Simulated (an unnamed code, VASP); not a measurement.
# Cross-check of Mg (Magnesium) between VASP and the unnamed code, part 2 of 2

One calculation is typed for both programs; each brings its own data sets. How far apart do they land? The cell is taken from a series of runs on this material, whose earlier steps may have relaxed, scaled, displaced or heated it; both programs get it as it stands.

VASP 6.6.1 and the unnamed code.

So far: The structure; the unnamed code: zone-centre phonons, PBEsol, pair 1; VASP: zone-centre phonons, PBEsol, pair 1; Side by side.

### 5. The unnamed code: zone-centre phonons, PBEsol, pair 2

Level of this step: the unnamed code beside VASP: Kohn-Sham DFT, plane waves, PBEsol (unnamed code).

Second derivatives magnify differences that forces hide, and they need a tight electronic threshold. The cell compared in this pair holds 44.53 Å³, against 44.08 Å³ for the pair before.

The cell is taken from a series of runs on this material, whose earlier steps may have relaxed, scaled, displaced or heated it; both programs get it as it stands.

input.yaml reads:

```yaml
crystal:
  lattice:
    - [3.1799158866, 0.0, 0.0]
    - [-1.5899579433, 2.7538879397, 0.0]
    - [0.0, 0.0, 5.0847923305]
  atoms:
    - { symbol: Mg, position: [0.3333333333, 0.6666666667, 0.25] }
    - { symbol: Mg, position: [0.6666666667, 0.3333333333, 0.75] }
kpoints:
  mp_grid: { grid: [15, 15, 8] }
hamiltonian:
  xc: pbesol
  pseudopotentials: { kind: paw, paw: { folder: soft_1 }, xc_functional: pbe }
scf:
  occupations: { method: methfessel_paxton, width: 0.2 }
output:
  eigenvalues: true
phonons:
  method: dfpt
```

Run with:

```
dft run input.yaml --threads 4 --pin off --max-ram 10240MiB --backend cpu --events-out ev --progress --plain --runs-dir out
```

Numbers of over 12 decimals in the logs are rounded to 6 here.

Output:

```text
[...]
Crystal: 2 atoms, lattice volume = 44.528 Å³
Basis set: ecut = 420 eV, 857 PW (Γ), exchange–correlation on 48×48×72 points (8 copies of the dense FFT grid, shifted against one another)
Bands: 14, of which v1, the nominal top of the filled ones, is band 10 counted from 1 (9 counted from 0)
Symmetry: 24 space group operations
k-points: 320 of 1800 (irreducible under 4 space group operations, time reversal used)
[...]
k-point 1: bands = [... 6 lower, -36.7130, -36.7130, -1.1517, 3.1136, 5.9303, 16.8243, 16.8243, 16.9557]
  k-point 2: bands = [... 6 lower, -36.7137, -36.7137, -0.8779, 1.9849, 7.5273, 15.2559, 17.0292, 17.0292]
  k-point 319: bands = [... 6 lower, -36.7202, -36.7202, 3.3651, 3.3651, 8.2787, 8.2787, 9.7752, 9.7752]
[...]
ASR residual: 8.794e-5 → 0.000e0 eV/Å²; symmetrization residual: 6.722e-13 eV/Å²
  ASR residual per site (eV/Å²): 8.79e-5 8.79e-5
  Γ frequencies (cm⁻¹): 0.00 0.00 0.00 132.54 132.54 260.63
[...]
[key lines of the parts left out:]
SCF converged after 7 iterations
Free energy (F): -3824.104417 eV
Fermi energy:    5.809539 eV
```

Run time: 11 s. Hardware: 4 threads of Arm Neoverse V1, shared host; peak memory 0.7 GiB.

### 6. VASP: zone-centre phonons, PBEsol, pair 2

The same cell, functional, mesh and smearing now go to VASP, with its own data sets.

INCAR reads:

```
SYSTEM = Mg
PREC = Accurate
ENCUT = 600
EDIFF = 1E-08
NELM = 120
ISMEAR = 1
SIGMA = 0.2
LREAL = .FALSE.
ALGO = Normal
GGA = PS
NBANDS = 8
LORBIT = 11
LWAVE = .FALSE.
LCHARG = .FALSE.
ISIF = 2
IBRION = 8
LASPH = .TRUE.
GGA_COMPAT = .FALSE.
KPAR = 2
```

POSCAR reads:

```
Mg
1.0
    3.1799158866      0.0000000000      0.0000000000
   -1.5899579433      2.7538879397      0.0000000000
    0.0000000000      0.0000000000      5.0847923305
Mg
2
Direct
    0.3333333334      0.6666666668      0.2500000000
    0.6666666668      0.3333333334      0.7500000000
```

KPOINTS reads:

```
Automatic mesh
0
Gamma
15 15 8
0 0 0
```

Potentials, in the order of the species: Mg (PBE family, release 64).

Run with:

```
mpirun -np 2 vasp_std
```

Output:

```text
[banner, memory and clock lines left out]
running    2 mpi-ranks, on    1 nodes
[...]
[... a notice as in an earlier step ...]

 LDA part: xc-table for (Slater+PW92), standard interpolation
 POSCAR, INCAR and KPOINTS ok, starting setup
[...]
entering main loop
       N       E                     dE             d eps       ncg     rms          rms(c)
DAV:   1    -0.716864669888E+00   -0.71686E+00   -0.14327E+03  2160   0.397E+02
DAV:   2    -0.345391278101E+01   -0.27370E+01   -0.26400E+01  2976   0.229E+01
DAV:   3    -0.346788338705E+01   -0.13971E-01   -0.13870E-01  2984   0.223E+00
DAV:   4    -0.346791760353E+01   -0.34216E-04   -0.34215E-04  3056   0.884E-02
[...]
DAV:   9    -0.344778466333E+01    0.24727E-06   -0.90907E-07  2400   0.458E-03    0.580E-04
DAV:  10    -0.344778453872E+01    0.12460E-06   -0.37569E-09  3312   0.368E-04    0.135E-04
DAV:  11    -0.344778453252E+01    0.62075E-08   -0.21099E-10  1560   0.124E-04
   1 F= -.34477845E+01 E0= -.34472467E+01  d E =-.161339E-02
[...]
RMM:   8    -0.129994599421E-02   -0.16476E-08   -0.19017E-10 14603   0.232E-06    0.379E-07
 first order change of Fermi-energy   0.23783E-06
 force on displaced ion       1 direction 1 :  -0.790   0.000   0.000
 Linear response progress:
  Degree of freedom:   2/  2
       N       E                     dE             d eps       ncg     rms          rms(c)
RMM:   1    -0.123324617336E-01   -0.12332E-01   -0.64771E-02  6945   0.299E-01
RMM:   2    -0.405878062429E-02    0.82737E-02   -0.99527E-04  4744   0.414E-02    0.302E-02
RMM:   3    -0.394755956595E-02    0.11122E-03    0.12159E-05  4768   0.138E-02    0.137E-02
RMM:   4    -0.398128714912E-02   -0.33728E-04    0.26726E-07  4828   0.757E-03    0.525E-03
RMM:   5    -0.398179330288E-02   -0.50615E-06    0.53501E-07  4824   0.405E-03    0.273E-04
RMM:   6    -0.398216092992E-02   -0.36763E-06    0.15761E-06  4959   0.251E-04    0.154E-04
RMM:   7    -0.398254261054E-02   -0.38168E-06    0.21857E-07  5035   0.103E-04    0.531E-06
RMM:   8    -0.398258094160E-02   -0.38331E-07    0.12967E-07  5170   0.110E-05    0.201E-06
RMM:   9    -0.398258645198E-02   -0.55104E-08   -0.20138E-08  4870   0.249E-06    0.649E-07
 first order change of Fermi-energy  -0.25554E-05
 force on displaced ion       1 direction 3 :   0.000  -0.000  -3.058
 Linear response finished
```

OUTCAR, selected parts (step 6):

```text
  Total        0.0983203      0.0983203      0.0989187      0.0000000      0.0000000      0.0000000
  in kB        3.5376796      3.5376796      3.5592105      0.0000000      0.0000000      0.0000000
  external PRESSURE =       3.5448566 kB  Pullay stress =       0.0000000 kB

 POSITION                                       TOTAL-FORCE (eV/Angst)
 -----------------------------------------------------------------------------------
      0.00000      1.83593      1.27120        -0.000000      0.000000      0.000000
      1.58996      0.91796      3.81359         0.000000      0.000000      0.000000
 -----------------------------------------------------------------------------------
    total drift:                                0.000000      0.000000     -0.000000

[... 1 part as in an earlier step ...]

[... 1 further part left out ...]
```

### 7. Differences

What differs besides the data sets and the points named for the pairs above, as far as they apply: the data sets hold 20 valence electrons in the unnamed code (on its PAW soft_1 files) and 4 in VASP. Total energies have different zeros and are not compared.

The two programs side by side:

```tsv
quantity	unnamed code	VASP	difference
optical mode 1 to 2 (cm⁻¹)	132.5	133.0	-0.32 %
optical mode 3 (cm⁻¹)	260.6	261.6	-0.36 %
```

Modes are paired by rising frequency, not by their patterns, so a pair may set unlike modes beside each other; they are those without the splitting of longitudinal modes.

### 8. Results

- r.m.s. difference of the optical zone-centre modes, each program's sorted by frequency (zone-centre phonons, PBEsol, pair 1): 0.68 cm⁻¹
- r.m.s. difference of the optical zone-centre modes, each program's sorted by frequency (zone-centre phonons, PBEsol, pair 2): 0.65 cm⁻¹

The r.m.s. difference of the optical zone-centre modes, each program's sorted by frequency is 0.68 cm⁻¹ (zone-centre phonons, PBEsol, pair 1). The data sets hold unlike numbers of valence electrons (20 in the unnamed code and 4 in VASP), so part of the differences may come from the potentials. How closely two codes agree says nothing of how well the functional describes the real material.

[Lines on the potential files, build, host, timing and source positions are cut from VASP's logs without a mark.]

[Logs are printed without paths, hosts, clocks, repeated set-up lines and the standing remarks that a program may print on its own settings, such as how far it seeks lower states.]

[Hosts, paths, dates, database ids (printed as entryN), source tags and the programs' standing remarks are cut or masked in the printed files.]

[VASP runs that did not converge can be left out without a line of their own.]
